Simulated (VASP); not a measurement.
# LiFeN (P-6m2) in VASP: notebook

One crystal, LiFeN, is run at these levels: PBE; tasks: single point.

Everything below comes from runs of VASP 6.6.1. Logs are shortened: lines on timing, memory, paths and dates and some standing lists are left out, and cuts for length are marked.

**1. The crystal as given**

The structure is hexagonal, space group P-6m2 (No. 187). Conventional cell: a = 3.101 Å, b = 3.101 Å, c = 4.145 Å, α = 90.00°, β = 90.00°, γ = 120.00°. Li (site symmetry -6m2) is surrounded by 2 N at 2.07 Å. Fe (site symmetry -6m2) is surrounded by 3 N at 1.79 Å. N (site symmetry -6m2) is surrounded by 3 Fe at 1.79 Å.

The cell comes from a database or a generator and needn't be the stable form of this composition.

**2. Single point, PBE, collinear spin, typed start**

The input, INCAR:

```
SYSTEM = LiFeN
PREC = Accurate
ENCUT = 520
EDIFF = 1E-6
ISMEAR = 0
SIGMA = 0.1
LREAL = .FALSE.
LASPH = .TRUE.
NELM = 150
ALGO = Normal
ISIF = 2
LWAVE = .FALSE.
LCHARG = .FALSE.
ISPIN = 2
MAGMOM = 0 4 0
LORBIT = 11
LMAXMIX = 4
GGA = PE
NBANDS = 19
```

The input, KPOINTS:

```
regular mesh
0
G
  6 6 4
  0 0 0
```

The input, POSCAR:

```
LiFeN
1.0
    3.1006003459      0.0000000000      0.0000000000
   -1.5503001730      2.6851986665      0.0000000000
    0.0000000000      0.0000000000      4.1453390000
Li Fe N
1 1 1
Direct
    0.3333333300      0.6666666700      0.0000000000
    0.6666666700      0.3333333300      0.5000000000
    0.3333333300      0.6666666700      0.5000000000
```

Potentials or basis: VASP PAW PBE potentials, release 64 (Li_sv, Fe, N).

Command:

```console
> cat potpaw_PBE.64/Li_sv/POTCAR potpaw_PBE.64/Fe/POTCAR potpaw_PBE.64/N/POTCAR > POTCAR
> mpirun -np 1 vasp_std > vasp.out
```

OUTCAR:

```text
SYSTEM = LiFeN
   PREC = Accurate
   ENCUT = 520
   EDIFF = 1E-6
   ISMEAR = 0
   LREAL = .FALSE.
   LASPH = .TRUE.
   NELM = 150
   ISIF = 2
   ISPIN = 2
   LORBIT = 11
   GGA = PE

 ion  position               nearest neighbor table
   1  0.333  0.667  0.000-   3 2.07   3 2.07   2 2.74   2 2.74   2 2.74   2 2.74   2 2.74   2 2.74

   2  0.667  0.333  0.500-   3 1.79   3 1.79   3 1.79   1 2.74   1 2.74   1 2.74   1 2.74   1 2.74
                             1 2.74
   3  0.333  0.667  0.500-   2 1.79   2 1.79   2 1.79   1 2.07   1 2.07

  LATTYP: Found a hexagonal cell.
 ALAT       =     3.1006003459
 C/A-ratio  =     1.3369472159

  Lattice vectors:

 A1 = (   3.1006003459,   0.0000000000,   0.0000000000)
 A2 = (  -1.5503001730,   2.6851986665,   0.0000000000)
 A3 = (   0.0000000000,   0.0000000000,   4.1453390000)

Analysis of symmetry for initial positions (statically):
=====================================================================
 Subroutine PRICEL returns:
 Original cell was already a primitive cell.

 Routine SETGRP: Setting up the symmetry group for a
 hexagonal supercell.

 Subroutine GETGRP returns: Found 12 space group operations
 (whereof 12 operations were pure point group operations)
 out of a pool of 24 trial point group operations.

The static configuration has the point symmetry D_3h.

Analysis of symmetry for dynamics (positions and initial velocities):
=====================================================================
 Subroutine PRICEL returns:
 Original cell was already a primitive cell.

 Routine SETGRP: Setting up the symmetry group for a
 hexagonal supercell.

 Subroutine GETGRP returns: Found 12 space group operations
 (whereof 12 operations were pure point group operations)
 out of a pool of 24 trial point group operations.

The dynamic configuration has the point symmetry D_3h.

Analysis of structural, dynamic, and magnetic symmetry:
=====================================================================
 Subroutine PRICEL returns:
 Original cell was already a primitive cell.

 Routine SETGRP: Setting up the symmetry group for a
 hexagonal supercell.

 Subroutine GETGRP returns: Found 12 space group operations
 (whereof 12 operations were pure point group operations)
 out of a pool of 24 trial point group operations.

The overall configuration has the point symmetry D_3h.

 Subroutine INISYM returns: Found 12 space group operations
 (whereof 12 operations are pure point group operations),
 and found     1 'primitive' translations

----------------------------------------------------------------------------------------

                                     Primitive cell

  volume of cell :      34.5130

  direct lattice vectors                    reciprocal lattice vectors
     3.100600346  0.000000000  0.000000000     0.322518186  0.186205962  0.000000000
    -1.550300173  2.685198666  0.000000000     0.000000000  0.372411923  0.000000000
     0.000000000  0.000000000  4.145339000     0.000000000  0.000000000  0.241234794

  length of vectors
     3.100600346  3.100600346  4.145339000     0.372411923  0.372411923  0.241234794

  position of ions in fractional coordinates (direct lattice)
     0.333333330  0.666666670  0.000000000
     0.666666670  0.333333330  0.500000000
     0.333333330  0.666666670  0.500000000

  ion indices of the primitive-cell ions
   primitive index   ion index
                 1           1
                 2           2
                 3           3

----------------------------------------------------------------------------------------

 KPOINTS: regular mesh

Automatic generation of k-mesh.
 Grid dimensions read from file:
 generate k-points for:    6    6    4

 Generating k-lattice:

  Cartesian coordinates                     Fractional coordinates (reciprocal lattice)
     0.053753031  0.031034327  0.000000000     0.166666667  0.000000000  0.000000000
     0.000000000  0.062068654  0.000000000     0.000000000  0.166666667  0.000000000
     0.000000000  0.000000000  0.060308699     0.000000000  0.000000000  0.250000000

  Length of vectors
     0.062068654  0.062068654  0.060308699

  Shift w.r.t. Gamma in fractional coordinates (k-lattice)
     0.000000000  0.000000000  0.000000000

 Subroutine IBZKPT returns following result:
 ===========================================

 Found     21 irreducible k-points:

 Following reciprocal coordinates:
            Coordinates               Weight
  0.000000  0.000000  0.000000      1.000000
  0.166667  0.000000  0.000000      6.000000
  0.333333  0.000000  0.000000      6.000000
  0.500000  0.000000  0.000000      3.000000
  0.166667  0.166667  0.000000      6.000000
  0.333333  0.166667  0.000000     12.000000
[... 13 lines left out ...]
  0.333333  0.166667  0.500000     12.000000
  0.333333  0.333333  0.500000      2.000000
   k-points           NKPTS =     21   k-points in BZ     NKDIM =     21   number of bands    NBANDS=     19
   number of dos      NEDOS =    301   number of ions     NIONS =      3
   total plane-waves  NPLWV =  18432
   dimension x,y,z NGX =    24 NGY =   24 NGZ =   32
   dimension x,y,z NGXF=    48 NGYF=   48 NGZF=   64
   ions per type =               1   1   1
   NGX,Y,Z   is equivalent  to a cutoff of  12.87, 12.87, 12.83 a.u.
   NGXF,Y,Z  is equivalent  to a cutoff of  25.74, 25.74, 25.67 a.u.
 SYSTEM =  LiFeN
   PREC   = accura    normal or accurate (medium, high low for compatibility)
   ISTART =      0    job   : 0-new  1-cont  2-samecut
   ICHARG =      2    charge: 1-file 2-atom 10-const
   ISPIN  =      2    spin polarized calculation?
   LNONCOLLINEAR =      F non collinear calculations
   LSORBIT =      F    spin-orbit coupling
   LASPH  =      T    aspherical Exc in radial PAW
   ENCUT  =  520.0 eV  38.22 Ry    6.18 a.u.   5.77  5.77  7.71*2*pi/ulx,y,z
   NELM   =    150;   NELMIN=  2; NELMDL= -5     # of ELM steps
   EDIFF  = 0.1E-05   stopping-criterion for ELM
   LREAL  =      F    real-space projection
   EDIFFG = 0.1E-04   stopping-criterion for IOM
   NSW    =      0    number of steps for IOM
   IBRION =     -1    ionic relax: 0-MD 1-quasi-New 2-CG
   NFREE  =      0    steps in history (QN), initial steepest desc. (CG)
   ISIF   =      2    stress and relaxation
   ISYM   =      2    0-nonsym 1-usesym 2-fastsym
   POTIM  = 0.5000    time-step for ionic-motion
   TEBEG  =    0.0;   TEEND  =   0.0 temperature during run
   PSTRESS=    0.0 pullay stress
   NELECT =      16.0000    total number of electrons
   NUPDOWN=      -1.0000    fix difference up-down
   EMIN   =  10.00;   EMAX   =-10.00  energy-range for DOS
   EFERMI =   0.00;   METHOD = LEGACY
   ISMEAR =     0;   SIGMA  =   0.10  broadening in eV -4-tet -1-fermi 0-gaus
   EFERMI_NEDOS =   21; number of points for ismear=-14 and -15
   IALGO  =     38    algorithm
   IMIX   =      4    mixing-type and parameters
     AMIX     =   0.40;   BMIX     =  1.00
     AMIX_MAG =   1.60;   BMIX_MAG =  1.00
  volume/ion in A,a.u.               =      11.50        77.63
  Fermi-wavevector in a.u.,A,eV,Ry     =   1.267031  2.394342 21.842368  1.605369
  Thomas-Fermi vector in A             =   2.400201
   LORBIT       =     11    0 simple, 1 ext, 2 COOP (PROOUT), +10 PAW based schemes
   GGA     = PE    functional components
   LHFCALC =     F    Hartree Fock is set to
   AEXX    =    0.0000 exact exchange contribution
   IVDW    =     0    specifies the selected vdW correction
   LEPSILON=     F    determine dielectric tensor
   LRPA    =     F    only Hartree local field effects (RPA)
 spin polarized calculation
 Gauss-broadening in eV      SIGMA  =   0.10
  energy-cutoff  :      520.00
  volume of cell :       34.51
 maximum number of plane-waves:       942
 NGX is ok and might be reduce to    24
   NGX = 11   NGY = 11   NGZ = 15

 number of electron      15.9999985 magnetization       0.4858774

 Free energy of the ion-electron system (eV)
  ---------------------------------------------------
  ext. energy  EPLUGINS =         0.00000000
  ---------------------------------------------------
  free energy    TOTEN  =       -18.92479234 eV

  energy without entropy =      -18.90958055  energy(sigma->0) =      -18.91718645

 E-fermi :   3.8323     XC(G=0): -10.2444

 val. band max:        3.8106001481   @ k =   0.3333   0.1667   0.2500
 cond. band min:       3.8409851594   @ k =   0.3333   0.1667   0.5000
 fundamental gap:      0.0303850112
 Fermi energy:         3.8323000230

 spin component 1

 k-point     1 :       0.0000    0.0000    0.0000
  band No.  band energies     occupation
      1     -41.9701      1.00000
      2     -12.4838      1.00000
      3      -2.5810      1.00000
      4      -2.5810      1.00000
      5      -1.0800      1.00000
      6       1.0758      1.00000
[... 11 lines left out ...]
     18      21.6087      0.00000
     19      23.4908      0.00000
[... 422 lines left out ...]
      2     -11.3643      1.00000
      3      -1.5890      1.00000
      4      -1.1543      1.00000
      5      -1.0601      1.00000
      6       1.1937      1.00000
[... 11 lines left out ...]
     18      23.1445      0.00000
     19      23.4029      0.00000
 Fermi energy:         3.8323000230

 spin component 2

 k-point     1 :       0.0000    0.0000    0.0000
  band No.  band energies     occupation
      1     -41.9747      1.00000
      2     -12.4588      1.00000
      3      -2.3320      1.00000
      4      -2.3320      1.00000
      5      -1.0676      1.00000
      6       1.2092      1.00000
[... 11 lines left out ...]
     18      21.5500      0.00000
     19      23.5024      0.00000
[... 423 lines left out ...]
      3      -1.5099      1.00000
      4      -1.0506      1.00000
      5      -1.0160      1.00000
      6       1.7641      1.00000
[... 11 lines left out ...]
     18      23.1524      0.00000
     19      23.5900      0.00000

------------------------ aborting loop because EDIFF is reached ----------------------------------------

  FORCE on cell =-STRESS in cart. coord.  units (eV):
  Direction    XX          YY          ZZ          XY          YZ          ZX
  --------------------------------------------------------------------------------------
  -------------------------------------------------------------------------------------
  Total        0.1841725      0.1841725     -0.0248554     -0.0000000      0.0000000      0.0000000
  in kB        8.5497448      8.5497448     -1.1538504     -0.0000000      0.0000000      0.0000000
  external PRESSURE =       5.3152131 kB  Pullay stress =       0.0000000 kB

 VOLUME and BASIS-vectors are now :
 -----------------------------------------------------------------------------
  energy-cutoff  :      520.00
  volume of cell :       34.51
      direct lattice vectors                 reciprocal lattice vectors
     3.100600346  0.000000000  0.000000000     0.322518186  0.186205962  0.000000000
    -1.550300173  2.685198666  0.000000000     0.000000000  0.372411923  0.000000000
     0.000000000  0.000000000  4.145339000     0.000000000  0.000000000  0.241234794

 POSITION                                       TOTAL-FORCE (eV/Angst)
 -----------------------------------------------------------------------------------
     -0.00000      1.79013      0.00000         0.000000      0.000000      0.000000
      1.55030      0.89507      2.07267        -0.000000     -0.000000      0.000000
     -0.00000      1.79013      2.07267         0.000000     -0.000000      0.000000
 -----------------------------------------------------------------------------------
    total drift:                                0.000015     -0.000009      0.000000

  FREE ENERGIE OF THE ION-ELECTRON SYSTEM (eV)
  ---------------------------------------------------
  free  energy   TOTEN  =       -18.9247923414 eV

  energy  without entropy=      -18.9095805514  energy(sigma->0) =      -18.91718645

 total charge

# of ion       s       p       d       tot
------------------------------------------
    1        2.027   0.066   0.000   2.093
    2        0.532   0.629   6.513   7.674
    3        1.271   2.449   0.000   3.721
--------------------------------------------------
tot          3.830   3.144   6.513  13.488

 magnetization (x)

# of ion       s       p       d       tot
------------------------------------------
    1       -0.001  -0.001   0.000  -0.002
    2        0.006   0.018   0.469   0.493
    3        0.004  -0.008   0.000  -0.004
--------------------------------------------------
tot          0.009   0.009   0.469   0.487
```

It took 27 s on 1 thread of Intel Xeon Platinum 8259CL at 2.50GHz (Skylake/Cascade Lake), shared host; peak memory 0.17 GiB.

What came out:

- Free energy: -18.9248 eV
- Band gap on the k mesh: none (metal or under the smearing width)
- Net moment: 0.49 μB per cell
- Site moments: Li -0.00; Fe +0.49; N -0.00 μB
- Valence electrons inside the program's atomic spheres: Li 2.09; Fe 7.67; N 3.72

Levels at points of the mesh, in eV from the Fermi level:
Spin up:
```csv
k point,band 5,band 6,band 7,band 8,band 9,band 10,band 11,band 12
"(0.00, 0.00, 0.00)",-4.91,-2.76,-0.98,-0.98,2.15,3.51,3.51,8.19
"(0.50, 0.00, 0.00)",-4.63,-1.90,-1.37,-1.20,0.03,0.59,4.23,5.98
"(0.00, 0.00, 0.50)",-5.42,-1.24,-1.03,-1.03,2.35,3.55,3.55,4.72
"(0.50, 0.00, 0.50)",-4.59,-1.59,-1.30,-0.46,-0.33,0.09,2.05,6.76
```
Spin down:
```
           k point  band 4  band 5  band 6  band 7  band 8  band 9  band 10  band 11  band 12  band 13
(0.00, 0.00, 0.00)   -6.16   -4.90   -2.62   -0.60   -0.60    2.35     3.95     3.95     8.19     9.36
(0.50, 0.00, 0.00)   -5.13   -4.44   -1.61   -0.88   -0.82    0.52     0.87     4.24     6.08     7.48
(0.00, 0.00, 0.50)   -6.15   -5.42   -0.92   -0.65   -0.65    2.28     3.99     3.99     4.83    12.20
(0.50, 0.00, 0.50)   -5.04   -4.40   -1.07   -0.93   -0.26   -0.09     0.58     2.22     6.70     8.93
```

Caveat: the k mesh is coarse (spacing up to 0.39 Å⁻¹), so the values aren't converged; the cutoff is under 1.25 times the usual one of these potentials, so pressure, stress and relaxed cells hold a basis-set (Pulay) error; the moment fell far below its start of 4 μB, so a state of higher moment may lie lower in energy; a cell with one magnetic atom can't hold antiferromagnetic order, which such compounds often take. With open d or f shells a metallic result of PBE can be an artefact of self-interaction; +U or a hybrid may open a gap.

**3. Single point, PBE**

The input, INCAR:

```
PREC = Accurate
ENCUT = 520
EDIFF = 1E-7
ISMEAR = -1
SIGMA = 0.019
LREAL = False
LASPH = True
NELM = 100
ALGO = Normal
ISIF = 2
LWAVE = False
LCHARG = True
GGA = PE
LELF = True
LVHAR = True
NBANDS = 15
```

The input, KPOINTS:

```
regular mesh
0
Gamma
  6 6 4
```

The input, POSCAR:

```
LiFeN
1.0
    3.1006003459      0.0000000000      0.0000000000
   -1.5503001730      2.6851986665      0.0000000000
    0.0000000000      0.0000000000      4.1453390000
Li Fe N
1 1 1
Direct
    0.3333333333      0.6666666667      0.0000000000
    0.6666666667      0.3333333333      0.5000000000
    0.3333333333      0.6666666667      0.5000000000
```

Potentials or basis: VASP PAW PBE potentials, release 64 (Li_sv, Fe, N).

Command:

```console
> cat potpaw_PBE.64/Li_sv/POTCAR potpaw_PBE.64/Fe/POTCAR potpaw_PBE.64/N/POTCAR > POTCAR
> mpirun -np 1 vasp_std > vasp.out
```

Wall time 12 s (1 thread of Intel Xeon Platinum 8259CL at 2.50GHz (Skylake/Cascade Lake), shared host); peak memory 0.15 GiB.

The run converged. Its results:

| Item | Value |
| --- | --- |
| Free energy | -18.9210 eV |
| Band gap on the k mesh | none (metal or under the smearing width) |

Levels at points of the mesh, in eV from the Fermi level:
```csv
k point,band 4,band 5,band 6,band 7,band 8,band 9,band 10,band 11,band 12,band 13
"(0.00, 0.00, 0.00)",-6.45,-5.03,-2.77,-0.89,-0.89,2.15,3.55,3.55,8.09,9.19
"(0.50, 0.00, 0.00)",-5.30,-4.69,-1.84,-1.28,-1.11,0.10,0.61,4.14,5.93,7.36
"(0.00, 0.00, 0.50)",-6.43,-5.53,-1.16,-0.95,-0.95,2.21,3.59,3.59,4.65,12.04
"(0.50, 0.00, 0.50)",-5.20,-4.66,-1.48,-1.22,-0.39,-0.38,0.16,2.03,6.64,8.75
```

Caveat: the k mesh is coarse (spacing up to 0.39 Å⁻¹), so the values aren't converged; the cutoff is under 1.25 times the usual one of these potentials, so pressure, stress and relaxed cells hold a basis-set (Pulay) error; the run has no spin polarisation. With open d or f shells a metallic result of PBE can be an artefact of self-interaction; +U or a hybrid may open a gap.
